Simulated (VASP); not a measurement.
# B8Rh15 (a cell with a defect) in VASP: notebook, part 2 of 2

VASP 6.6.1.

## Step 4: Single point, PBE

INCAR

```
SYSTEM = B8Rh15
PREC = Accurate
ENCUT = 520
EDIFF = 1E-6
ISMEAR = 1
SIGMA = 0.15
LREAL = Auto
LASPH = .True.
NELM = 100
ALGO = Fast
ISIF = 2
LWAVE = .False.
LCHARG = .False.
GGA = PE
NBANDS = 142
```

KPOINTS

```
Automatic mesh
0
Gamma
  3 2 2
  0 0 0
```

POSCAR

```
B8Rh15
1.0
    5.4188340000      0.0000000000      0.0000000000
    0.0000000000      7.9582880000      0.0000000000
    0.0000000000      0.0000000000      7.4383990000
Rh B
15 8
Direct
    0.0954493162      0.1246503017      0.6422079536
    0.4429037686      0.3391928013      0.1005411245
    0.6014317840      0.0965814507      0.8437390896
    0.9161002164      0.3545296426      0.3793220826
   -0.0356102438      0.1191447206      0.1197616584
    0.4989220928      0.3737783805      0.6279681958
    0.4506353212      0.1178836453      0.3840843977
    1.0423148227      0.3984885945      0.8768318290
    0.3893588547      0.8339176717      0.6251037354
    0.3994569680      0.8768005129      0.1174611633
    0.6137100712      0.6238394489      0.8952101117
    0.8558549681      0.8872383106      0.3993927994
    0.0063039392      0.6327926308      0.1569489617
    0.5063987935      0.6066304713      0.3415643608
    1.0190461638      0.8626134164      0.8763297048
    0.7276521111      0.1599825239      0.5778285085
    0.8163964794      0.3957133745      0.1028932436
    0.2234000894      0.1357192652      0.9140113350
    0.3032381136      0.3749802721      0.3745689093
    0.6074184963      0.6249736124      0.6079953495
    0.7917297337      0.8621085339      0.1160279248
    0.2358332069      0.6365356469      0.9272375682
    0.2399427626      0.8832973876      0.3754888653
```

Potentials or basis: VASP PAW PBE potentials, release 64 (Rh_pv, B).

The run is started by

```bash
> cat potpaw_PBE.64/Rh_pv/POTCAR potpaw_PBE.64/B/POTCAR > POTCAR
> mpirun -np 1 vasp_std > vasp.out
```

OUTCAR:

```text
SYSTEM = B8Rh15
   PREC = Accurate
   ENCUT = 520
   EDIFF = 1E-6
   ISMEAR = 1
   LREAL = Auto
   LASPH = .True.
   NELM = 100
   ISIF = 2
   GGA = PE

 ion  position               nearest neighbor table
   1  0.095  0.125  0.642-  16 2.07  18 2.14   7 2.72  15 2.75   8 2.81   9 2.81   4 2.85  12 2.92
                             6 2.95   3 3.08   3 3.13
   2  0.443  0.339  0.101-  17 2.07  19 2.19  18 2.44   7 2.75   8 2.78  14 2.80   3 2.85  11 2.88
                             5 3.13   4 3.30   5 3.33  13 3.35
   3  0.601  0.097  0.844-  18 2.14  16 2.15   6 2.78   2 2.85   5 2.85   9 2.89  10 2.90  15 2.94
                             1 3.08   1 3.13
   4  0.916  0.355  0.379-  19 2.10  17 2.15  16 2.37   5 2.70  13 2.81   1 2.85   6 2.92  14 3.01
                             7 3.15   2 3.30
   5  0.964  0.119  0.120-  18 2.08  21 2.25  17 2.35   4 2.70  15 2.74  12 2.84   3 2.85   8 2.90
                            10 3.05   2 3.13   7 3.29   2 3.33
   6  0.499  0.374  0.628-  20 2.09  16 2.14  19 2.16   7 2.74   3 2.78  14 2.82  11 2.88   4 2.92
                             1 2.95   8 3.10
   7  0.451  0.118  0.384-  16 2.11  23 2.19  19 2.20   1 2.72   6 2.74   2 2.75  10 2.77  12 2.86
                             9 2.90   4 3.15   5 3.29
   8  0.042  0.398  0.877-  17 2.08  22 2.20  18 2.33   2 2.78  13 2.80   1 2.81   5 2.90  11 2.94
                             6 3.10
   9  0.389  0.834  0.625-  20 2.04  23 2.06  15 2.75   1 2.81  14 2.85  11 2.88   3 2.89   7 2.90
                            12 3.06
  10  0.399  0.877  0.117-  23 2.11  21 2.13  22 2.54  18 2.73  15 2.73   7 2.77  14 2.78  11 2.85
                            13 2.90   3 2.90   5 3.05  12 3.24
  11  0.614  0.624  0.895-  22 2.06  20 2.14  17 2.62  21 2.69  10 2.85   6 2.88   9 2.88   2 2.88
                            13 2.88  15 2.91   8 2.94
  12  0.856  0.887  0.399-  23 2.09  21 2.15  16 2.64  13 2.83   5 2.84   7 2.86   1 2.92  14 2.96
                             9 3.06  10 3.24
  13  0.006  0.633  0.157-  22 2.11  21 2.19  17 2.19  15 2.78   8 2.80   4 2.81  12 2.83  11 2.88
                            10 2.90  14 3.04  14 3.05   2 3.35
  14  0.506  0.607  0.342-  20 2.06  19 2.16  23 2.65  10 2.78   2 2.80   6 2.82   9 2.85  12 2.96
                             4 3.01  13 3.04  13 3.05
  15  0.019  0.863  0.876-  21 2.17  22 2.18  18 2.46  10 2.73   5 2.74   1 2.75   9 2.75  13 2.78
                            11 2.91   3 2.94
  16  0.728  0.160  0.578-   1 2.07   7 2.11   6 2.14   3 2.15   4 2.37  12 2.64
  17  0.816  0.396  0.103-   2 2.07   8 2.08   4 2.15  13 2.19   5 2.35  11 2.62
[... 209 lines left out ...]

 Free energy of the ion-electron system (eV)
  ---------------------------------------------------
  ext. energy  EPLUGINS =         0.00000000
  ---------------------------------------------------
  free energy    TOTEN  =      -162.36455873 eV

  energy without entropy =     -162.36174712  energy(sigma->0) =     -162.36362153

 E-fermi :   7.6828     XC(G=0): -12.2612

 val. band max:        7.6756965746   @ k =   0.3333   0.0000   0.0000
 cond. band min:       7.6841154275   @ k =   0.3333   0.5000   0.5000
 fundamental gap:      0.0084188530
 Fermi energy:         7.6827798289

 k-point     1 :       0.0000    0.0000    0.0000
  band No.  band energies     occupation
      1     -38.7608      2.00000
      2     -38.7251      2.00000
      3     -38.6863      2.00000
      4     -38.6540      2.00000
      5     -38.6186      2.00000
      6     -38.6134      2.00000
[... 1101 lines left out ...]
    135       9.6236     -0.00000
    136       9.8378     -0.00000
 [bands above 136 left out]

------------------------ aborting loop because EDIFF is reached ----------------------------------------

  FORCE on cell =-STRESS in cart. coord.  units (eV):
  Direction    XX          YY          ZZ          XY          YZ          ZX
  --------------------------------------------------------------------------------------
  -------------------------------------------------------------------------------------
  Total      -37.6857311    -32.1691221    -32.2243839     -1.4911360      0.9842596     -1.4567045
  in kB     -188.2272763   -160.6737104   -160.9497241     -7.4477117      4.9160384     -7.2757385
  external PRESSURE =    -169.9502369 kB  Pullay stress =       0.0000000 kB

 VOLUME and BASIS-vectors are now :
 -----------------------------------------------------------------------------
  energy-cutoff  :      520.00
  volume of cell :      320.78
      direct lattice vectors                 reciprocal lattice vectors
     5.418834000  0.000000000  0.000000000     0.184541545  0.000000000  0.000000000
     0.000000000  7.958288000  0.000000000     0.000000000  0.125655166  0.000000000
     0.000000000  0.000000000  7.438399000     0.000000000  0.000000000  0.134437532

 POSITION                                       TOTAL-FORCE (eV/Angst)
 -----------------------------------------------------------------------------------
      0.51722      0.99200      4.77700        -0.013172      0.072444      0.018231
      2.40002      2.69939      0.74786        -0.043115      0.079962      0.055616
      3.25906      0.76862      6.27607         0.035901      0.003936      0.091928
      4.96420      2.82145      2.82155        -0.051941      0.007706     -0.039862
      5.22587      0.94819      0.89084        -0.004967     -0.033531      0.027274
      2.70358      2.97464      4.67108         0.004908     -0.039751     -0.013146
[... 15 lines left out ...]
      1.27794      5.06573      6.89716        -0.017180      0.000015      0.052707
      1.30021      7.02954      2.79304         0.047342     -0.127766     -0.121216
 -----------------------------------------------------------------------------------
    total drift:                               -0.007385      0.007130      0.008256

  FREE ENERGIE OF THE ION-ELECTRON SYSTEM (eV)
  ---------------------------------------------------
  free  energy   TOTEN  =      -162.3645587328 eV

  energy  without entropy=     -162.3617471206  energy(sigma->0) =     -162.36362153
```

Run time: 4.9 min. Hardware: 1 thread of Intel Xeon 6975P-C (Granite Rapids), shared host; peak memory 0.49 GiB.

Results:

```
Free energy            : -162.3646 eV
Pressure               : -17.0 GPa
Largest force          : 0.613 eV/Å
Band gap on the k mesh : none (metal or under the smearing width)
```

Forces on the atoms (eV/Å):
```
Rh  -0.013  0.072  0.018
Rh  -0.043  0.080  0.056
Rh   0.036  0.004  0.092
Rh  -0.052  0.008 -0.040
Rh  -0.005 -0.034  0.027
Rh   0.005 -0.040 -0.013
Rh  -0.075 -0.063 -0.056
Rh  -0.019  0.025  0.016
Rh   0.416  0.442  0.084
Rh   0.011 -0.045 -0.131
Rh   0.024 -0.104  0.031
Rh   0.046  0.040 -0.083
Rh  -0.061  0.014  0.012
Rh  -0.092  0.017  0.165
Rh  -0.082 -0.066 -0.112
B   -0.034 -0.093 -0.066
B   -0.017 -0.010 -0.031
B    0.070  0.015  0.005
B   -0.042 -0.035  0.041
B   -0.086 -0.104  0.108
B   -0.018  0.004 -0.053
B   -0.017  0.000  0.053
B    0.047 -0.128 -0.121
```

Levels at points of the mesh, in eV from the Fermi level:
```csv
k point,band 121,band 122,band 123,band 124,band 125,band 126,band 127,band 128
"(0.00, 0.00, 0.00)",-0.35,-0.24,-0.15,-0.10,0.06,0.08,0.36,0.43
"(0.00, 0.50, 0.00)",-0.27,-0.26,-0.19,-0.11,0.04,0.10,0.24,0.30
"(0.00, 0.00, 0.50)",-0.37,-0.32,-0.11,-0.02,0.06,0.20,0.25,0.36
"(0.00, 0.50, 0.50)",-0.38,-0.30,-0.20,-0.13,0.26,0.47,0.59,0.74
```

Caveat: the k mesh is coarse (spacing up to 0.42 Å⁻¹), so the values aren't converged; so large a pressure means that the cell lies far from this level's equilibrium, or that cutoff or potentials fall short.
